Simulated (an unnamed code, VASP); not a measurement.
# Cross-check of H between VASP and the unnamed code

One calculation is typed for both programs; each brings its own data sets. How far apart do they land? The two relaxations start from unlike cells of this crystal (the structure described is the unnamed code's start), so only their ends are compared.

Method: plane waves, with VASP 6.6.1 beside it; PBEsol, in the unnamed code.

## (1) The starting structure

The structure is monoclinic, space group P2/m (No. 10). The conventional cell has a = 3.938 Å, b = 0.994 Å, c = 3.960 Å, α = 90.00°, β = 94.33°, γ = 90.00°. Nearest to H lie 2 H at 0.99 Å.

## (2) the unnamed code: relaxation of cell and atoms, PBEsol, pair 1

Unnamed-code runs on norm-conserving files, of PseudoDojo where its log says so.

The relaxed volume is the usual yardstick between codes: in a stiff, nearly cubic crystal its relative difference is about their pressure difference at one cell divided by the bulk modulus.

File input.yaml:

```yaml
crystal:
  lattice:
    - [3.9384150882, 0.0, 0.0]
    - [0.0, 0.9939803268, 0.0]
    - [-0.2993167183, 0.0, 3.9485884339]
  atoms:
    - { symbol: H, position: [0.218351665, 0.5, 0.2183527659] }
    - { symbol: H, position: [0.781648335, 0.5, 0.7816472341] }
kpoints:
  mp_grid: { grid: [10, 36, 10] }
hamiltonian:
  xc: pbesol
  pseudopotentials: { kind: nc }
scf:
  occupations: { method: methfessel_paxton, width: 0.15 }
output:
  forces: true
  stress: true
  eigenvalues: true
relax:
  adjacent_minimum: "off"
  f_tol: 0.001
  max_steps: 60
  cell: { stress_tol: 0.01 }
```

Launch:

```sh
$ dft run input.yaml --threads 4 --pin off --max-ram 7168MiB --backend cpu --events-out ev --progress --plain --runs-dir out
```

Numbers of over 12 decimals in the logs are rounded to 6 here.

The log of the run:

```text
Engine: dft, aarch64-unknown-linux-gnu
Pseudopotentials: kind: nc
Pseudopotential: H, nc, valence charge 1, recommended cutoff 979.609905 eV (normal), H.nc.paw (PseudoDojo's, or run here from an input of PseudoDojo's: the run reads no file of this project's for it)
Functional definition: PBEsol
  exchange = pbesol_x
  correlation = pbesol_c
Crystal: 2 atoms, lattice volume = 15.458 Å³
Basis set: ecut = 979.609905 eV, 1117 PW (Γ), exchange–correlation on 90×24×90 points (8 copies of the dense FFT grid, shifted against one another)
Bands: 5, of which v1, the nominal top of the filled ones, is band 1 counted from 1 (0 counted from 0)
Symmetry: 4 space group operations
Space group: P2/m (ITA 10), of the structure as read, at distance tolerance 2.5e-5 Å
k-points: 988 of 3600
Non-local potential: H, projectors of the file, l = 0: 2, l = 1: 1
Initial density: superposition of atomic densities (chi_scale 0.1, normalization cell)
Initial wavefunctions: pseudopotential atomic-orbital guess
Functional: x = pbesol(κ = 0.804, μ = 0.123457), c = pbesol(β = 0.046)
SCF iter   1: F=—  HF=-30.782056 eV  |F-HF|=—  |Δ(HF+E_count)|=         —  Δρ=6.12e-2  dr2=5.51e-1  ethr=3.10e-3  ⟨swp⟩=4.1  Hψ=45348  notcnv=0
preconditioner: auto → none  [insulator: Δε(μ)=0.637 eV  Ē_g=23.497 eV  σ=0.150 eV  W_gap=1.01  n_scr=4 (ndim 8)  ℏωp=13.4 eV  f_vac=0.000  D(μ)=-0.00/eV (n_scr^D=0)  ε∞_Penn≈1.3]
SCF iter   2: F=—  HF=-30.619198 eV  |F-HF|=—  |Δ(HF+E_count)|=   1.63e-1  S|Δr|=    0.00e0  Δρ=2.54e-2  dr2=9.78e-2  ethr=3.10e-3  ⟨swp⟩=2.0  Hψ=16247  notcnv=0
SCF iter   3: F=—  HF=-30.589894 eV  |F-HF|=—  |Δ(HF+E_count)|=   2.93e-2  S|Δr|=    0.00e0  Δρ=6.09e-4  dr2=4.14e-5  ethr=3.10e-3  ⟨swp⟩=2.5  Hψ=13472  notcnv=0
SCF iter   4: F=—  HF=-30.589981 eV  |F-HF|=—  |Δ(HF+E_count)|=   8.62e-5  S|Δr|=    0.00e0  Δρ=1.85e-4  dr2=2.27e-6  ethr=2.07e-6  ⟨swp⟩=1.6  Hψ=9694  notcnv=0
SCF iter   5: F=-30.589987 eV  HF=-30.589987 eV  |F-HF|=4.98e-11  |Δ(HF+E_count)|=   6.70e-6  S|Δr|=    0.00e0  Δρ=7.13e-6  dr2=8.32e-9  ethr=5.00e-9  ⟨swp⟩=3.3  Hψ=34482  notcnv=0
SCF 1 converged in 5 iterations: F = -30.589987 eV  dr2 = 8.32e-9
relax step   1: F+E_penalty+E_count = -30.58998734 eV  Δ(F+E_penalty+E_count) = +0.000e0 eV  max|allowed force component| = 2.979e-5 eV/Å  Δτ_max = 0.0000 Å  P = +0.012 GPa  Ω = 15.458 Å³  (5 SCF iters, dr2 threshold 1.00e-7 eV, accepted)
[...]
relax step   2: F+E_penalty+E_count = -30.58998618 eV  Δ(F+E_penalty+E_count) = +1.161e-6 eV  max|allowed force component| = 9.629e-5 eV/Å  Δτ_max = 0.0003 Å  P = +0.002 GPa  Ω = 15.462 Å³  energy of the carried Pulay correction = -1.409e-6 eV  (3 SCF iters, dr2 threshold 1.59e-9 eV, accepted)
[...]
relax step   4: F+E_penalty+E_count = -30.58998543 eV  Δ(F+E_penalty+E_count) = +7.493e-7 eV  max|allowed force component| = 3.666e-5 eV/Å  Δτ_max = 0.0002 Å  P = +0.001 GPa  Ω = 15.465 Å³  energy of the carried Pulay correction = -2.378e-6 eV  (6 SCF iters, accepted)
[...]
relax step   5: F+E_penalty+E_count = -30.58997673 eV  Δ(F+E_penalty+E_count) = +8.706e-6 eV  max|allowed force component| = 2.643e-4 eV/Å  Δτ_max = 0.0013 Å  P = -0.004 GPa  Ω = 15.495 Å³  energy of the carried Pulay correction = -1.211e-5 eV  (6 SCF iters, accepted)
[...]
relax step   6: F+E_penalty+E_count = -30.58997434 eV  Δ(F+E_penalty+E_count) = +2.386e-6 eV  max|allowed force component| = 1.772e-4 eV/Å  Δτ_max = 0.0005 Å  P = -0.004 GPa  Ω = 15.503 Å³  energy of the carried Pulay correction = -1.485e-5 eV  (5 SCF iters, accepted)
[...]
relax step   7: F+E_penalty+E_count = -30.58997135 eV  Δ(F+E_penalty+E_count) = +2.990e-6 eV  max|allowed force component| = 1.105e-5 eV/Å  Δτ_max = 0.0008 Å  P = -0.001 GPa  Ω = 15.513 Å³  energy of the carried Pulay correction = -1.808e-5 eV  (5 SCF iters, accepted)
[...]
relax step   8: F+E_penalty+E_count = -30.58999008 eV  Δ(F+E_penalty+E_count) = -1.873e-5 eV  max|allowed force component| = 1.144e-5 eV/Å  Δτ_max = 0.0000 Å  P = +0.000 GPa  Ω = 15.513 Å³  stress off target by 3.13e-3 GPa  SCF on the basis re-selected at this cell (its energy is not comparable with the rows above)  (3 SCF iters)
basis re-selected at this cell: Δ(F+E_penalty+E_count) = -1.873e-5 eV, ΔP = +0.002 GPa vs the last step (what re-selecting the basis moved, of the pressure what is left beyond the Pulay correction that the steps carried, after the strain that the cell walked since its last selection, with what the two solves' SCF thresholds leave and, on support functions, any second-order correction that the steps lacked; it is no m [...]
SCF converged after 3 iterations
Stability not checked: this state was not tested for a lower state beside it, because cold or Methfessel-Paxton smearing, or corrected tetrahedra, fill the levels in a way that the test cannot read (fill_not_monotonic; see scf.lower_state_search)
Free energy (F): -30.589990 eV
Harris-Foulkes:  -30.589990 eV  (|F-HF|=1.81e-13)
Internal energy: -30.590035 eV  (E = F + TS)
E sigma→0 (E₀):  -30.590001 eV
Entropy (-TS):   0.000045 eV (0.022 meV/atom)
Fermi energy:    -1.509985 eV
Step filling:    the computed levels leave a gap of 0.6398 eV = 4.3 smearing widths at the electron count; against every level under it full and every level over it empty, smearing changes F+E_penalty+E_count by +4.02e-3 meV and its σ→0 estimate by -7.18e-3 meV
--- Per-component energies (eV) ---
  E_band       = -15.631289
  E_kinetic    = 28.789085
  E_local      = -35.332469  (includes V_loc(G=0)·N_el)
  E_nonlocal   = -4.574614
  E_hartree    = 9.445818
  E_xc         = -18.004645
  E_vxc        = -23.404927  (∫ρ·V_xc dr)
  E_ewald      = -10.913210
  E_smearing   = 0.000045  (= −TS)
  E_closure    = 0.000000  (closes the sum)
  Σ components = -30.589990   (vs F -30.589990, Δ=0.00e0)
--- Forces (eV/Å), atoms counted from 1 ---
  atom   1  H     -0.00001144     0.00000000     0.00000207
  atom   2  H      0.00001144     0.00000000    -0.00000207
  max |Σ_I F_I| component: 0.00e0 eV/Å
--- Stress (GPa, compression-positive) ---
       -0.000818       0.000000      -0.002356
        0.000000       0.000037       0.000000
       -0.002356       0.000000       0.001720
  P = ⅓ Tr σ = 0.0003 GPa (0.003 kbar)
--- Band table (eV; the first three rows and the last of 988) ---
  k-point 0: bands = ["-12.1042", "-9.7649", "4.0141", "4.9137", "7.5405"]
  k-point 1: bands = ["-12.0593", "-9.8182", "3.9216", "4.7974", "7.1381"]
  k-point 2: bands = ["-11.9296", "-9.9704", "3.6131", "4.8741", "6.3440"]
  k-point 987: bands = ["22.4610", "22.9887", "30.7725", "31.7324", "38.8799"]
--- Relaxed structure (7 steps of the walk, 6 accepted, 1 SCFs on fresh bases) ---
  F+E_penalty+E_count = -30.58999008 eV   max|allowed force component| = 1.144e-5 eV/Å   (the final SCF, on the basis selected at the relaxed cell)
  cell:  # Å, volume = 15.5135 Å³
    - [3.943923, 0.0, -0.00765389]
    - [0.0, 0.994078, 0.0]
    - [-0.307409, 0.0, 3.957548]
  atoms:
    - { symbol: H, position: [0.218293, 0.5, 0.218404] }
    - { symbol: H, position: [0.781707, 0.5, 0.781596] }
```

It took 39 s on 4 threads of Arm Neoverse V1, shared host; peak memory 0.6 GiB.

In the SCF lines HF is the Harris–Foulkes energy and dr2 the Hartree energy of the density residual, in eV; the loop may stop once dr2 is under the threshold and the program's other checks hold. Hψ counts applications of the Hamiltonian.

## (3) VASP: relaxation of cell and atoms, PBEsol, pair 1

Its own start cell and the same functional, mesh and smearing now go to VASP, with its own data sets.

Lines of VASP's logs that name or quote its potential files are left out.

File INCAR:

```
SYSTEM = H
PREC = Accurate
ENCUT = 500
EDIFF = 1E-07
NELM = 120
ISMEAR = 1
SIGMA = 0.15
LREAL = .FALSE.
ALGO = Normal
GGA = PS
NBANDS = 7
LORBIT = 11
LWAVE = .FALSE.
LCHARG = .FALSE.
ISIF = 3
IBRION = 2
NSW = 80
EDIFFG = -0.005
LASPH = .TRUE.
GGA_COMPAT = .FALSE.
NELMIN = 4
```

File POSCAR:

```
H
1.0
    3.8439261330      0.0000000000      0.0248616972
    0.0000000000      0.9938534822      0.0000000000
   -0.2672065896      0.0000000000      3.8580895369
H
2
Direct
    0.2209972170      0.5000000000      0.2210425083
    0.7790030370      0.5000000000      0.7789574917
```

File KPOINTS:

```
Automatic mesh
0
Gamma
10 36 10
0 0 0
```

PAW data sets: H (PBE family, release 64).

Launch:

```sh
$ mpirun -np 1 vasp_std
```

The log of the run:

```text
[banner, memory and clock lines left out]
running    1 mpi-ranks, on    1 nodes
 distrk:  each k-point on    1 cores,    1 groups
 distr:  one band on    1 cores,    1 groups

 POSCAR found type information on POSCAR H
 POSCAR found :  1 types and       2 ions
|                                                                             |
|               ----> ADVICE to this user running VASP <----                  |
|                                                                             |
|     You enforced a specific xc type in the INCAR file but a different       |
|     [... a line on the potential file left out ...]
|     I HOPE YOU KNOW WHAT YOU ARE DOING!                                     |
|                                                                             |

 LDA part: xc-table for (Slater+PW92), standard interpolation
 POSCAR, INCAR and KPOINTS ok, starting setup
 FFT: planning ... GRIDC
 FFT: planning ... GRID_SOFT
 FFT: planning ... GRID
 WAVECAR not read
 entering main loop
       N       E                     dE             d eps       ncg     rms          rms(c)
DAV:   1    -0.486055190146E+01   -0.48606E+01   -0.10694E+03 13979   0.225E+02
DAV:   2    -0.604738734643E+01   -0.11868E+01   -0.11367E+01 19005   0.182E+01
DAV:   3    -0.605372937189E+01   -0.63420E-02   -0.63417E-02 16562   0.133E+00
DAV:   4    -0.605373354104E+01   -0.41691E-05   -0.41693E-05 21112   0.371E-02
DAV:   5    -0.605373354356E+01   -0.25219E-08   -0.23496E-08 16548   0.560E-04    0.236E+00
DAV:   6    -0.593986094566E+01    0.11387E+00   -0.38817E-02 16065   0.733E-01    0.138E+00
DAV:   7    -0.588541738886E+01    0.54444E-01   -0.77800E-02 15918   0.114E+00    0.137E-01
DAV:   8    -0.588833858942E+01   -0.29212E-02   -0.28839E-03 15834   0.253E-01    0.995E-03
DAV:   9    -0.588836683314E+01   -0.28244E-04   -0.17223E-05 20216   0.237E-02    0.651E-03
DAV:  10    -0.588837662087E+01   -0.97877E-05   -0.10661E-05 16408   0.172E-02    0.605E-04
DAV:  11    -0.588837663657E+01   -0.15700E-07   -0.48989E-08 18774   0.129E-03
   1 F= -.58883766E+01 E0= -.58884267E+01  d E =-.588838E+01
[... from here on, the cycles between the ionic steps are left out ...]
   2 F= -.58883918E+01 E0= -.58884417E+01  d E =-.151172E-04
   3 F= -.58884347E+01 E0= -.58884840E+01  d E =-.580159E-04
   4 F= -.58885101E+01 E0= -.58885584E+01  d E =-.133470E-03
   5 F= -.58886171E+01 E0= -.58886632E+01  d E =-.240454E-03
   6 F= -.58886485E+01 E0= -.58886908E+01  d E =-.271873E-03
   7 F= -.58886660E+01 E0= -.58887097E+01  d E =-.289370E-03
   8 F= -.58886822E+01 E0= -.58887258E+01  d E =-.162382E-04
   9 F= -.58887233E+01 E0= -.58887663E+01  d E =-.572525E-04
  10 F= -.58887706E+01 E0= -.58888128E+01  d E =-.104578E-03
  11 F= -.58887242E+01 E0= -.58887648E+01  d E =-.581968E-04
  12 F= -.58887765E+01 E0= -.58888183E+01  d E =-.110542E-03
  13 F= -.58887826E+01 E0= -.58888244E+01  d E =-.607629E-05
  14 F= -.58887999E+01 E0= -.58888416E+01  d E =-.233704E-04
  15 F= -.58888304E+01 E0= -.58888720E+01  d E =-.538276E-04
 curvature:  -5.71 expect dE=-0.341E-04 dE for cont linesearch -0.210E-04
 ZBRENT: increasing intervall
 opt :  12.7991  next Energy=    -5.888874 (dE=-0.978E-04)
 bond charge predicted
       N       E                     dE             d eps       ncg     rms          rms(c)
DAV:   1    -0.588888443094E+01   -0.54074E-04   -0.15488E-02 14525   0.611E-01    0.285E-02
DAV:   2    -0.588887833329E+01    0.60977E-05   -0.53504E-05 16961   0.477E-02    0.167E-02
DAV:   3    -0.588887528703E+01    0.30463E-05   -0.23367E-05 18074   0.146E-02    0.142E-03
DAV:   4    -0.588887536090E+01   -0.73870E-07   -0.27365E-07 15309   0.350E-03
  16 F= -.58888754E+01 E0= -.58889175E+01  d E =-.988125E-04
 curvature: -11.97 expect dE=-0.306E-04 dE for cont linesearch -0.166E-04
 trial: gam=-0.22025 g(F)=  0.199E-05 g(S)=  0.564E-06 ort = 0.485E-05 (trialstep = 0.303E+01)
 search vector abs. value=  0.124E-05
 reached required accuracy - stopping structural energy minimisation
```

From OUTCAR (step 3):

```text
ion  position               nearest neighbor table
   1  0.221  0.500  0.221-
   2  0.779  0.500  0.779-

  LATTYP: Found a simple monoclinic cell.
 ALAT       =     3.8440065322
 B/A-ratio  =     0.2585462522
 C/A-ratio  =     1.0060679232
 COS(beta)  =    -0.0626396287

 Subroutine GETGRP returns: Found  4 space group operations
 (whereof  4 operations were pure point group operations)

The static configuration has the point symmetry C_2h.

 Found    988 irreducible k-points:

   k-points           NKPTS =    988   k-points in BZ     NKDIM =    988   number of bands    NBANDS=      7

   dimension x,y,z NGX =    28 NGY =    8 NGZ =   28
   dimension x,y,z NGXF=    56 NGYF=   16 NGZF=   56

   ENCUT  =  500.0 eV  36.75 Ry    6.06 a.u.   7.01  1.81  7.05*2*pi/ulx,y,z

   NELECT =       2.0000    total number of electrons

 k-points in reciprocal lattice and weights: Automatic mesh
   0.00000000  0.00000000  0.00000000       0.000
   0.10000000  0.00000000  0.00000000       0.001
   0.20000000  0.00000000  0.00000000       0.001
   0.30000000  0.00000000  0.00000000       0.001
   0.40000000  0.00000000  0.00000000       0.001
   0.50000000  0.00000000  0.00000000       0.000
   0.00000000  0.02777778  0.00000000       0.001
   0.10000000  0.02777778  0.00000000       0.001
   0.20000000  0.02777778  0.00000000       0.001
[...]
0.40000000  0.50000000  0.50000000       0.001
   0.50000000  0.50000000  0.50000000       0.000

 average (electrostatic) potential at core
       1 -38.5226       2 -38.5226

 E-fermi :  -1.7053

 k-point     1 :       0.0000    0.0000    0.0000
  band No.  band energies     occupation
      1     -12.4324      2.00000
      2      -9.6350      2.00000
      3       4.4306      0.00000
      4       5.0576      0.00000
      5       8.0399      0.00000
      6       8.3606      0.00000
      7      13.1211      0.00000

 k-point     2 :       0.1000    0.0000    0.0000
  band No.  band energies     occupation
      1     -12.3753      2.00000
      2      -9.7029      2.00000
      3       4.3138      0.00000
      4       4.9157      0.00000
      5       7.8766      0.00000
      6       8.7640      0.00000
      7      12.8285      0.00000

 k-point     3 :       0.2000    0.0000    0.0000
  band No.  band energies     occupation
      1     -12.2092      2.00000
      2      -9.8992      2.00000
      3       3.8773      0.00000
      4       5.0896      0.00000
      5       6.8985      0.00000
      6      10.3469      0.00000
      7      11.4949      0.00000

  Total        0.0021190      0.0031965      0.0029388      0.0000000      0.0000000      0.0001143
  in kB        0.2404416      0.3627026      0.3334611      0.0000000      0.0000000      0.0129655
  external PRESSURE =       0.3122018 kB  Pullay stress =       0.0000000 kB

  energy-cutoff  :      500.00
  volume of cell :       14.12
      direct lattice vectors                 reciprocal lattice vectors
     3.758178087  0.000000000  0.047309842     0.265875379  0.000000000  0.016761337
     0.000000000  0.993597111  0.000000000     0.000000000  1.006444150  0.000000000
    -0.238198495  0.000000000  3.778404647    -0.003329056  0.000000000  0.264452095

 POSITION                                       TOTAL-FORCE (eV/Angst)
 -----------------------------------------------------------------------------------
      0.79052      0.49680      0.85957         0.003028     -0.000000      0.003385
      2.72947      0.49680      2.96614        -0.003028      0.000000     -0.003385
 -----------------------------------------------------------------------------------
    total drift:                               -0.000065      0.000000      0.000000

  FREE ENERGIE OF THE ION-ELECTRON SYSTEM (eV)
  ---------------------------------------------------
  free  energy   TOTEN  =        -5.8888753609 eV

  energy  without entropy=       -5.8890016714  energy(sigma->0) =       -5.88891746

 reached required accuracy - stopping structural energy minimisation

 total charge
# of ion       s       p       d       tot
------------------------------------------
    1        0.530   0.024   0.000   0.554
    2        0.530   0.024   0.000   0.554
--------------------------------------------------
tot          1.060   0.048   0.000   1.108

[... 3 further parts left out ...]
```

CONTCAR:

```
H
   1.00000000000000
     3.7581780869334764    0.0000000000000000    0.0473098422132693
     0.0000000000000000    0.9935971111364291    0.0000000000000000
    -0.2381984945301210    0.0000000000000000    3.7784046471699235
  H
     2
Direct
     0.2245860948843404    0.5000000000000000    0.2246837981505796
     0.7754141591156593    0.5000000000000000    0.7753162018494204
```

The run keeps the 4 symmetry operations of its start, so it cannot find a distortion of lower symmetry.

## (4) Comparison

Known differences besides the potentials themselves: the cutoff is 979.61 eV in the unnamed code and 500 eV in VASP; the unnamed code adds a Pulay correction to the stress that steers its cell, VASP none. Total energies have different zeros and are not compared.

Compared:

| quantity | unnamed code | VASP | difference |
| --- | --- | --- | --- |
| volume (Å³) | 15.51 | 14.12 | +9.87 % |
| edge a after relaxation, in the typed setting (Å) | 3.944 | 3.759 | +4.93 % |
| edge b after relaxation, in the typed setting (Å) | 0.994 | 0.994 | +0.05 % |
| edge c after relaxation, in the typed setting (Å) | 3.970 | 3.786 | +4.85 % |

[end of part 1 of 2]

[Lines on the potential files, build, host, timing and source positions are cut from VASP's logs without a mark.]

[Logs are printed without paths, hosts, clocks, repeated set-up lines and the standing remarks that a program may print on its own settings, such as how far it seeks lower states.]

[Hosts, paths, dates, database ids (printed as entryN), source tags and the programs' standing remarks are cut or masked in the printed files.]

[VASP runs that did not converge can be left out without a line of their own.]
